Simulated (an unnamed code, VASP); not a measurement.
# Mn3Si in two plane-wave programs, part 2 of 2

Aim: how closely do two programs agree when they are given the same cell, functional and k mesh? The cell is taken from a series of VASP runs on this material, whose earlier steps may have relaxed, scaled or displaced it; both programs get it as it stands.

VASP 6.6.1 and the unnamed code.

So far. Step 2 (unnamed code: single point, PBE): The run ends at a pressure of -10.87 GPa, with forces up to 0.096 eV/Å.

## (3) VASP: single point, PBE

Level of this step: PBE, spin-polarised from an antiferromagnetic start; plane waves and PAW (Mn_pv, Si) (VASP).

The same cell, functional, mesh and smearing now go to VASP, with its own data sets and cutoff.

Lines of VASP's logs that name or quote its potential files are left out.

INCAR

```
SYSTEM = Mn3Si
PREC = Accurate
ENCUT = 350
EDIFF = 1E-06
NELM = 150
ISMEAR = -1
SIGMA = 0.1
LREAL = .FALSE.
ALGO = Normal
GGA = PE
NBANDS = 62
ISPIN = 2
MAGMOM = 3.5 -3.5 3.5 -3.5 -3.5 3.5 0 0
LASPH = .TRUE.
LMAXMIX = 4
LORBIT = 11
LWAVE = .FALSE.
LCHARG = .FALSE.
KPAR = 4
AMIX = 0.2
BMIX = 1E-04
AMIX_MAG = 0.8
BMIX_MAG = 1E-04
```

POSCAR

```
Mn3Si
1.0
    0.0000000000      2.8610000000      2.8610000000
    2.8610000000      0.0000000000      2.8610000000
    5.7220000000      5.7220000000      0.0000000000
Mn Si
6 2
Direct
    0.5000000000      0.5000000000      0.2500000000
    0.5000000000      0.5000000000      0.7500000000
    0.2500000000      0.2500000000      0.1250000000
    0.2500000000      0.2500000000      0.6250000000
    0.7500000000      0.7500000000      0.3750000000
    0.7500000000      0.7500000000      0.8750000000
    0.0000000000      0.0000000000      0.0000000000
    0.0000000000      0.0000000000      0.5000000000
```

KPOINTS

```
Automatic mesh
0
Gamma
10 10 5
0 0 0
```

Potentials, in the order of the species: Mn_pv and Si (PBE family, release 64).

The run is started by

```sh
$ mpirun -np 4 vasp_std
```

Numbers of over 12 decimals in the logs are rounded to 6 here.

The program printed:

```text
[banner, memory and clock lines left out]
running    4 mpi-ranks, on    1 nodes
 distrk:  each k-point on    1 cores,    4 groups
 distr:  one band on    1 cores,    1 groups

 POSCAR found type information on POSCAR MnSi
 POSCAR found :  2 types and       8 ions
 LDA part: xc-table for (Slater+PW92), standard interpolation
|                                                                             |
|           W    W    AA    RRRRR   N    N  II  N    N   GGGG   !!!           |
|           W    W   A  A   R    R  NN   N  II  NN   N  G    G  !!!           |
|           W    W  A    A  R    R  N N  N  II  N N  N  G       !!!           |
|           W WW W  AAAAAA  RRRRR   N  N N  II  N  N N  G  GGG   !            |
|           WW  WW  A    A  R   R   N   NN  II  N   NN  G    G                |
|           W    W  A    A  R    R  N    N  II  N    N   GGGG   !!!           |
|                                                                             |
|     Your reciprocal lattice and k-lattice belong to different lattice       |
|     classes:                                                                |
|                                                                             |
|        The reciprocal lattice is rhombohedral (trigonal),                   |
|        whereas your k-lattice is body-centered cubic.                       |
|                                                                             |
|     Results are often still useful ...                                      |
|                                                                             |

 POSCAR, INCAR and KPOINTS ok, starting setup
 FFT: planning ... GRIDC
 FFT: planning ... GRID_SOFT
 FFT: planning ... GRID
 WAVECAR not read
 entering main loop
       N       E                     dE             d eps       ncg     rms          rms(c)
DAV:   1     0.965846834771E+03    0.96585E+03   -0.36942E+04 14840   0.141E+03
DAV:   2     0.416966008003E+01   -0.96168E+03   -0.91034E+03 14390   0.464E+02
DAV:   3    -0.711940831968E+02   -0.75364E+02   -0.71479E+02 15114   0.147E+02
DAV:   4    -0.732136854223E+02   -0.20196E+01   -0.20025E+01 16176   0.242E+01
DAV:   5    -0.732496300204E+02   -0.35945E-01   -0.35934E-01 15498   0.345E+00    0.385E+01
DAV:   6    -0.674657238888E+02    0.57839E+01   -0.23010E+01 15844   0.340E+01    0.160E+01
DAV:   7    -0.699560506776E+02   -0.24903E+01   -0.10200E+01 17318   0.299E+01    0.236E+01
DAV:   8    -0.673475205673E+02    0.26085E+01   -0.61776E+00 16884   0.237E+01    0.847E+00
DAV:   9    -0.674367124903E+02   -0.89192E-01   -0.97397E-01 16694   0.104E+01    0.812E+00
DAV:  10    -0.672837756197E+02    0.15294E+00   -0.61977E-01 16174   0.855E+00    0.416E+00
DAV:  11    -0.673297340484E+02   -0.45958E-01   -0.42210E-01 16980   0.362E+00    0.209E+00
DAV:  12    -0.673553507811E+02   -0.25617E-01   -0.73763E-02 17400   0.154E+00    0.150E+00
DAV:  13    -0.673777233893E+02   -0.22373E-01   -0.89560E-02 18270   0.197E+00    0.103E+00
DAV:  14    -0.673919372012E+02   -0.14214E-01   -0.44363E-02 18982   0.123E+00    0.764E-01
[...]
DAV:  21    -0.674189508597E+02   -0.40328E-04   -0.34332E-04 16796   0.166E-01    0.788E-02
DAV:  22    -0.674189761631E+02   -0.25303E-04   -0.10431E-04 17036   0.791E-02    0.691E-02
DAV:  23    -0.674189951225E+02   -0.18959E-04   -0.89118E-04 21640   0.281E-01    0.368E-02
DAV:  24    -0.674190161474E+02   -0.21025E-04   -0.63397E-04 18482   0.235E-01    0.169E-02
DAV:  25    -0.674190267527E+02   -0.10605E-04   -0.75038E-05 17090   0.880E-02    0.828E-03
DAV:  26    -0.674190274192E+02   -0.66651E-06   -0.15845E-05 16726   0.266E-02    0.681E-03
DAV:  27    -0.674190289452E+02   -0.15260E-05   -0.16461E-05 15380   0.371E-02    0.325E-03
DAV:  28    -0.674190291809E+02   -0.23568E-06   -0.28431E-06 10234   0.113E-02
   1 F= -.67419029E+02 E0= -.67297527E+02  d E =-.243005E+00  mag=    -0.0000
```

Hardware: 4 MPI ranks of Intel Xeon Platinum 8375C at 2.90GHz (Ice Lake), shared host.

OUTCAR, selected parts (step 3):

```text
ion  position               nearest neighbor table
   1  0.500  0.500  0.250-   3 2.48   3 2.48   4 2.48   6 2.48   5 2.48   5 2.48   5 2.48   3 2.48
                             7 2.86   8 2.86   7 2.86   7 2.86   8 2.86   8 2.86
   2  0.500  0.500  0.750-   4 2.48   4 2.48   3 2.48   5 2.48   6 2.48   6 2.48   4 2.48   6 2.48
                             7 2.86   8 2.86   8 2.86   7 2.86   8 2.86   7 2.86
   3  0.250  0.250  0.125-   7 2.48   7 2.48   2 2.48   8 2.48   1 2.48   1 2.48   7 2.48   1 2.48
                             5 2.86   6 2.86   6 2.86   5 2.86   6 2.86   5 2.86
   4  0.250  0.250  0.625-   8 2.48   8 2.48   1 2.48   7 2.48   2 2.48   2 2.48   2 2.48   8 2.48
                             5 2.86   6 2.86   5 2.86   5 2.86   6 2.86   6 2.86
   5  0.750  0.750  0.375-   1 2.48   1 2.48   2 2.48   7 2.48   8 2.48   8 2.48   1 2.48   8 2.48
                             4 2.86   3 2.86   3 2.86   4 2.86   3 2.86   4 2.86
   6  0.750  0.750  0.875-   2 2.48   2 2.48   1 2.48   8 2.48   7 2.48   7 2.48   7 2.48   2 2.48
                             4 2.86   4 2.86   3 2.86   4 2.86   3 2.86   3 2.86
   7  0.000  0.000  0.000-   6 2.48   6 2.48   4 2.48   5 2.48   3 2.48   3 2.48   3 2.48   6 2.48
                             2 2.86   2 2.86   1 2.86   2 2.86   1 2.86   1 2.86
   8  0.000  0.000  0.500-   5 2.48   5 2.48   3 2.48   6 2.48   4 2.48   4 2.48   5 2.48   4 2.48
                             2 2.86   1 2.86   1 2.86   2 2.86   1 2.86   2 2.86

  LATTYP: Found a trigonal (rhomboedric) cell.
 ALAT       =     7.0079901541
 COS(alpha) =     0.8333333333

 Subroutine GETGRP returns: Found 12 space group operations
 (whereof 12 operations were pure point group operations)

The static configuration has the point symmetry D_3d.

 Found     58 irreducible k-points:

   k-points           NKPTS =     58   k-points in BZ     NKDIM =     58   number of bands    NBANDS=     62

   dimension x,y,z NGX =    28 NGY =   28 NGZ =   50
   dimension x,y,z NGXF=    56 NGYF=   56 NGZF=  100

   ENCUT  =  350.0 eV  25.72 Ry    5.07 a.u.   6.17  6.17 12.34*2*pi/ulx,y,z

   NELECT =      86.0000    total number of electrons

 k-points in reciprocal lattice and weights: Automatic mesh
   0.00000000  0.00000000  0.00000000       0.002
   0.10000000  0.00000000  0.00000000       0.012
   0.20000000  0.00000000  0.00000000       0.012
   0.30000000  0.00000000  0.00000000       0.012
   0.40000000  0.00000000  0.00000000       0.012
   0.50000000  0.00000000  0.00000000       0.006
   0.10000000  0.10000000  0.00000000       0.012
   0.20000000  0.10000000  0.00000000       0.024
   0.30000000  0.10000000  0.00000000       0.024
[...]
-0.10000000  0.00000000  0.40000000       0.012
   0.50000000  0.40000000  0.40000000       0.024

 average (electrostatic) potential at core
       1 -64.4226       2 -64.4226       3 -64.3106       4 -64.3106       5 -64.3108
       6 -64.3108       7 -78.9422       8 -78.9422

 E-fermi :  10.1892

 spin component 1
 k-point     1 :       0.0000    0.0000    0.0000
  band No.  band energies     occupation
    ...
     37       9.4518      0.99937
     38       9.4518      0.99937
     39       9.4612      0.99931
     40      10.0455      0.80805
     41      10.0455      0.80799
     42      10.5481      0.02689
     43      10.6532      0.00957
     44      10.6532      0.00957
     45      11.0176      0.00025
     46      11.0176      0.00025
    ...

 k-point     2 :       0.1000    0.0000    0.0000
  band No.  band energies     occupation
    ...
     37       9.3686      0.99973
     38       9.3993      0.99963
     39       9.5878      0.99756
     40       9.9996      0.86944
     41      10.0005      0.86846
     42      10.4234      0.08773
     43      10.4932      0.04567
     44      10.5287      0.03246
     45      10.9895      0.00033
     46      11.0397      0.00020
    ...

 k-point     3 :       0.2000    0.0000    0.0000
  band No.  band energies     occupation
    ...
     38       9.3406      0.99979
     39       9.7795      0.98366
     40       9.8628      0.96321
     41       9.9312      0.92962
     42      10.1145      0.67862
     43      10.2345      0.38888
     44      10.2850      0.27741
     45      10.9649      0.00043
     46      10.9792      0.00037
     47      11.2840      0.00002
    ...

 k-point     4 :       0.3000    0.0000    0.0000
  band No.  band energies     occupation
    ...
     39       9.6389      0.99594
     40       9.6917      0.99314
     41       9.8920      0.95133
     42       9.9103      0.94213
     43       9.9213      0.93581
     44      10.2845      0.27848
     45      10.8561      0.00127
     46      10.9150      0.00070
     47      11.2094      0.00004
     48      11.4629      0.00000
    ...

 k-point     5 :       0.4000    0.0000    0.0000
  band No.  band energies     occupation
    ...
     39       9.4361      0.99946
     40       9.5061      0.99892
     41       9.7351      0.98945
     42       9.8157      0.97668
     43       9.8235      0.97485
     44      10.4586      0.06333
     45      10.7259      0.00465
     46      10.8187      0.00184
     47      11.0238      0.00024
     48      11.3768      0.00001
    ...

 k-point     6 :       0.5000    0.0000    0.0000
  band No.  band energies     occupation
    ...
     39       9.3571      0.99976
     40       9.4244      0.99952
     41       9.6579      0.99510
     42       9.8554      0.96573
     43       9.8878      0.95320
     44      10.6258      0.01255
     45      10.6318      0.01182
     46      10.7500      0.00366
     47      10.8761      0.00104
     48      11.2421      0.00003
    ...

  Total       -6.6330512     -6.6330512     -6.6330512     -0.0341128      0.0341128      0.0341128
  in kB     -113.4515324   -113.4515324   -113.4515324     -0.5834650      0.5834650      0.5834650
  external PRESSURE =    -113.4515324 kB  Pullay stress =       0.0000000 kB

  energy-cutoff  :      350.00
  volume of cell :       93.67
      direct lattice vectors                 reciprocal lattice vectors
     0.000000000  2.861000000  2.861000000    -0.174764069  0.174764069  0.174764069
     2.861000000  0.000000000  2.861000000     0.174764069 -0.174764069  0.174764069
     5.722000000  5.722000000  0.000000000     0.087382034  0.087382034 -0.087382034

 POSITION                                       TOTAL-FORCE (eV/Angst)
 -----------------------------------------------------------------------------------
      2.86100      2.86100      2.86100         0.000016      0.000016     -0.000016
      5.72200      5.72200      2.86100         0.000016      0.000016     -0.000016
      1.43050      1.43050      1.43050         0.057920      0.057920     -0.057920
      4.29150      4.29150      1.43050         0.057920      0.057920     -0.057920
      4.29150      4.29150      4.29150        -0.058023     -0.058023      0.058023
      7.15250      7.15250      4.29150        -0.058023     -0.058023      0.058023
      0.00000      0.00000      0.00000         0.000087      0.000087     -0.000087
      2.86100      2.86100      0.00000         0.000087      0.000087     -0.000087
 -----------------------------------------------------------------------------------
    total drift:                                0.000008      0.000008     -0.000008

  FREE ENERGIE OF THE ION-ELECTRON SYSTEM (eV)
  ---------------------------------------------------
  free  energy   TOTEN  =       -67.4190291809 eV

  energy  without entropy=      -67.1760243636  energy(sigma->0) =      -67.29752677

 total charge
# of ion       s       p       d       tot
------------------------------------------
    1        0.371   6.344   5.087  11.801
    2        0.371   6.344   5.087  11.801
    3        0.334   6.347   5.214  11.894
    4        0.334   6.347   5.214  11.894
    5        0.334   6.347   5.214  11.894
    6        0.334   6.347   5.214  11.894
    7        0.719   0.890   0.000   1.609
    8        0.719   0.890   0.000   1.609
--------------------------------------------------
tot          3.515  39.854  31.030  74.398

 magnetization (x)
# of ion       s       p       d       tot
------------------------------------------
    1        0.020   0.025   2.305   2.350
    2       -0.020  -0.025  -2.305  -2.350
    3       -0.006  -0.009  -0.548  -0.563
    4        0.006   0.009   0.548   0.563
    5       -0.006  -0.009  -0.550  -0.565
    6        0.006   0.009   0.550   0.565
    7       -0.000  -0.000   0.000  -0.000
    8        0.000   0.000   0.000   0.000
--------------------------------------------------
tot          0.000   0.000   0.000   0.000

[... 1 further part left out ...]
```

The magnetic state follows from one typed start and may not be the lowest.

## (4) Side by side

Known differences besides the potentials themselves: the data sets hold 98 valence electrons in the unnamed code (default PAW (the set named soft_2) files) and 86 in VASP; the cutoff is 420 eV in the unnamed code and 350 eV in VASP; site moments are counted in spheres of each program's own size. Total energies have different zeros and are not compared.

The two programs side by side:

```tsv
quantity	unnamed code	VASP	difference
pressure (GPa)	-10.87	-11.35	+0.47
moment on Mn1 (μB)	2.28	2.35	-0.07
moment on Mn2 (μB)	-2.28	-2.35	+0.07
moment on Mn5 (μB)	-0.53	-0.56	+0.04
moment on Mn6 (μB)	0.53	0.56	-0.04
moment on Mn3 (μB)	-0.53	-0.56	+0.04
moment on Mn4 (μB)	0.53	0.56	-0.04
```

Forces (eV/Å; atoms numbered as in POSCAR):

```tsv
atom	unnamed code x, y, z	VASP x, y, z
Mn1	0.000, 0.000, 0.000	0.000, 0.000, 0.000
Mn2	0.000, 0.000, 0.000	0.000, 0.000, 0.000
Mn3	0.055, 0.055, -0.055	0.058, 0.058, -0.058
Mn4	0.055, 0.055, -0.055	0.058, 0.058, -0.058
Mn5	-0.055, -0.055, 0.055	-0.058, -0.058, 0.058
Mn6	-0.055, -0.055, 0.055	-0.058, -0.058, 0.058
Si7	0.000, 0.000, 0.000	0.000, 0.000, 0.000
Si8	0.000, 0.000, 0.000	0.000, 0.000, 0.000
```

The forces differ by 1.9 meV/Å r.m.s., which is 4.7 % of the r.m.s. force of 0.04 eV/Å (both taken over all components).

## (5) Results

```yaml
r_m_s_force_difference_single_point_pbe: 1.9 meV/Å
```

In words: The r.m.s. force difference is 1.9 meV/Å (single point, PBE), within the 12 meV/Å picked in this series as the mark of a large difference. Such differences can come from data sets, numerical settings and the points named under the comparisons, not from the functional's error against experiment.

[Lines on the potential files, build, host, timing and source positions are cut from VASP's logs without a mark.]

[Logs are printed without paths, hosts, clocks, repeated set-up lines and the standing remarks that a program may print on its own settings, such as how far it seeks lower states.]

[Hosts, paths, dates, database ids (printed as entryN), source tags and the programs' standing remarks are cut or masked in the printed files.]
